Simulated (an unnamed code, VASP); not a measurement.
# MoSe2 in two plane-wave programs, part 2 of 2

One calculation is typed for both programs; each brings its own data sets. How far apart do they land? The two relaxations start from unlike cells of this crystal (the structure described is the unnamed code's start), so only their ends are compared.

VASP 6.6.1 and the unnamed code.

So far: The starting structure; the unnamed code: relaxation of cell and atoms, PBE; VASP: relaxation of cell and atoms, PBE.

## (3) VASP: relaxation of cell and atoms, PBE (continued)

Level of this step: PBE, no spin polarisation; plane waves and PAW (Mo_sv, Se) (VASP).

Numbers of over 12 decimals in the logs are rounded to 6 here.

From OUTCAR (step 3):

```text
ion  position               nearest neighbor table
   1  0.333  0.667  0.250-   4 2.54   6 2.54   4 2.54   6 2.54   4 2.54   6 2.54
   2  0.667  0.333  0.750-   3 2.54   5 2.54   3 2.54   5 2.54   3 2.54   5 2.54
   3  0.333  0.667  0.634-   2 2.54   2 2.54   2 2.54
   4  0.667  0.333  0.134-   1 2.54   1 2.54   1 2.54
   5  0.333  0.667  0.866-   2 2.54   2 2.54   2 2.54
   6  0.667  0.333  0.366-   1 2.54   1 2.54   1 2.54

  LATTYP: Found a hexagonal cell.
 ALAT       =     3.3228422447
 C/A-ratio  =     4.3365451331

 Subroutine GETGRP returns: Found 24 space group operations
 (whereof 12 operations were pure point group operations)

The static configuration has the point symmetry D_3d.
 The point group associated with its full space group is D_6h.

 Found     24 irreducible k-points:

   k-points           NKPTS =     24   k-points in BZ     NKDIM =     24   number of bands    NBANDS=     32

   dimension x,y,z NGX =    24 NGY =   24 NGZ =  108
   dimension x,y,z NGXF=    48 NGYF=   48 NGZF=  216

   ENCUT  =  500.0 eV  36.75 Ry    6.06 a.u.   6.06  6.06 26.27*2*pi/ulx,y,z

   NELECT =      52.0000    total number of electrons

 k-points in reciprocal lattice and weights: Automatic mesh
   0.00000000  0.00000000  0.00000000       0.006
   0.11111111  0.00000000  0.00000000       0.037
   0.22222222  0.00000000  0.00000000       0.037
   0.33333333  0.00000000  0.00000000       0.037
   0.44444444  0.00000000  0.00000000       0.037
   0.11111111  0.11111111  0.00000000       0.037
   0.22222222  0.11111111  0.00000000       0.074
   0.33333333  0.11111111  0.00000000       0.074
   0.44444444  0.11111111  0.00000000       0.037
[...]
0.33333333  0.22222222  0.50000000       0.074
   0.33333333  0.33333333  0.50000000       0.012

 average (electrostatic) potential at core
       1 -77.3050       2 -77.3050       3 -53.7814       4 -53.7814       5 -53.7814
       6 -53.7814

 E-fermi :   5.0331

 k-point     1 :       0.0000    0.0000    0.0000
  band No.  band energies     occupation
    ...
     22       3.1463      2.00000
     23       3.1509      2.00000
     24       3.1509      2.00000
     25       3.8294      2.00000
     26       4.3084      2.00000
     27       7.1173      0.00000
     28       7.1173      0.00000
     29       7.1258      0.00000
     30       7.1258      0.00000
     31       7.3441      0.00000
    ...

 k-point     2 :       0.1111    0.0000    0.0000
  band No.  band energies     occupation
    ...
     22       2.8925      2.00000
     23       3.2091      2.00000
     24       3.5507      2.00000
     25       3.8177      2.00000
     26       4.1701      2.00000
     27       6.6493      0.00000
     28       6.7011      0.00000
     29       6.7796      0.00000
     30       6.8600      0.00000
     31       7.1009      0.00000
    ...

 k-point     3 :       0.2222    0.0000    0.0000
  band No.  band energies     occupation
    ...
     22       2.7710      2.00000
     23       2.9321      2.00000
     24       3.2747      2.00000
     25       3.5924      2.00000
     26       3.6918      2.00000
     27       5.9664      0.00000
     28       6.3917      0.00000
     29       6.5588      0.00000
     30       6.6179      0.00000
     31       6.6535      0.00000
    ...

  Total        0.0122531      0.0122531      0.0143924     -0.0000000     -0.0000000      0.0000000
  in kB        0.1371136      0.1371136      0.1610528     -0.0000000     -0.0000000      0.0000000
  external PRESSURE =       0.1450933 kB  Pullay stress =       0.0000000 kB

  energy-cutoff  :      500.00
  volume of cell :      143.18
      direct lattice vectors                 reciprocal lattice vectors
     3.322174234  0.000000000  0.000000000     0.301007692  0.173786843 -0.000000000
    -1.661087117  2.877087769  0.000000000    -0.000000000  0.347573686 -0.000000000
     0.000000000  0.000000000 14.979584606    -0.000000000 -0.000000000  0.066757525

 POSITION                                       TOTAL-FORCE (eV/Angst)
 -----------------------------------------------------------------------------------
     -0.00000      1.91806      3.74490        -0.000000      0.000000      0.000000
      1.66109      0.95903     11.23469        -0.000000      0.000000      0.000000
     -0.00000      1.91806      9.56438        -0.000000      0.000000     -0.000931
      1.66109      0.95903      2.07459         0.000000     -0.000000     -0.000931
     -0.00000      1.91806     12.90500         0.000000     -0.000000      0.000931
      1.66109      0.95903      5.41520        -0.000000     -0.000000      0.000931
 -----------------------------------------------------------------------------------
    total drift:                               -0.000000      0.000000     -0.000000

  FREE ENERGIE OF THE ION-ELECTRON SYSTEM (eV)
  ---------------------------------------------------
  free  energy   TOTEN  =       -39.9824218942 eV

  energy  without entropy=      -39.9824218942  energy(sigma->0) =      -39.98242189

 reached required accuracy - stopping structural energy minimisation

 total charge
# of ion       s       p       d       tot
------------------------------------------
    1        2.269   6.178   3.919  12.365
    2        2.269   6.178   3.919  12.365
    3        1.477   2.322   0.060   3.859
    4        1.477   2.322   0.060   3.859
    5        1.477   2.322   0.060   3.859
    6        1.477   2.322   0.060   3.859
--------------------------------------------------
tot         10.447  21.645   8.076  40.168

[... 3 further parts left out ...]
```

CONTCAR:

```
MoSe2
   1.00000000000000
     3.3221742344475049    0.0000000000000113    0.0000000000000000
    -1.6610871172737309    2.8770877687273395    0.0000000000000000
     0.0000000000000000    0.0000000000000000   14.9795846060100875
  Mo              Se
     2     4
Direct
     0.3333333332999970    0.6666666667000030    0.2500000000000000
     0.6666666667000030    0.3333333332999970    0.7500000000000000
     0.3333333332999970    0.6666666667000030    0.6384943965688858
     0.6666666667000030    0.3333333332999970    0.1384943965688862
     0.3333333332999970    0.6666666667000030    0.8615056034311142
     0.6666666667000030    0.3333333332999970    0.3615056034311137
```

This run has no spin polarisation, so a moment on Mo, if there is one, isn't seen.

## (4) Differences

Known differences besides the potentials themselves: the data sets hold 92 valence electrons in the unnamed code (on its default PAW (the set named soft_2) files) and 52 in VASP; the cutoff is 420 eV in the unnamed code and 500 eV in VASP; the unnamed code adds a Pulay correction to the stress that steers its cell, VASP none. Total energies have different zeros and are not compared.

The two programs side by side:

| quantity | unnamed code | VASP | difference |
| --- | --- | --- | --- |
| volume (Å³) | 144.99 | 143.18 | +1.26 % |
| edge a after relaxation, in the typed setting (Å) | 3.321 | 3.322 | -0.05 % |
| edge c after relaxation, in the typed setting (Å) | 15.183 | 14.980 | +1.36 % |

## (5) What came out

- difference in edge c after relaxation, in the typed setting (relaxation of cell and atoms, PBE): 1.4 %

The difference in edge c after relaxation, in the typed setting is 1.4 % (relaxation of cell and atoms, PBE), beyond the 1.2 % picked in this series as the mark of a large difference, as far as the stopping tolerances let one tell. The data sets hold unlike numbers of valence electrons (92 in the unnamed code and 52 in VASP), so part of the differences may come from the potentials. What causes the difference of the relaxation of cell and atoms, PBE pair stays open here. Such differences can come from data sets, numerical settings and the points named under the comparisons, not from the functional's error against experiment.

What the underlying runs cost (cell relaxation, PBE, MoSe2, 6 atoms, k-mesh 9×9×2), on shared hosts:

| program | cutoff | hardware | wall time |
| --- | --- | --- | --- |
| VASP | 500 eV | 2 MPI ranks of Intel Xeon Platinum 8559C (Emerald Rapids) | not given |
| unnamed code | 420 eV | 4 threads of Arm Neoverse V2 | 38 s |

[Lines on the potential files, build, host, timing and source positions are cut from VASP's logs without a mark.]

[Logs are printed without paths, hosts, clocks, repeated set-up lines and the standing remarks that a program may print on its own settings, such as how far it seeks lower states.]

[Hosts, paths, dates, database ids (printed as entryN), source tags and the programs' standing remarks are cut or masked in the printed files.]

[VASP runs that did not converge can be left out without a line of their own.]
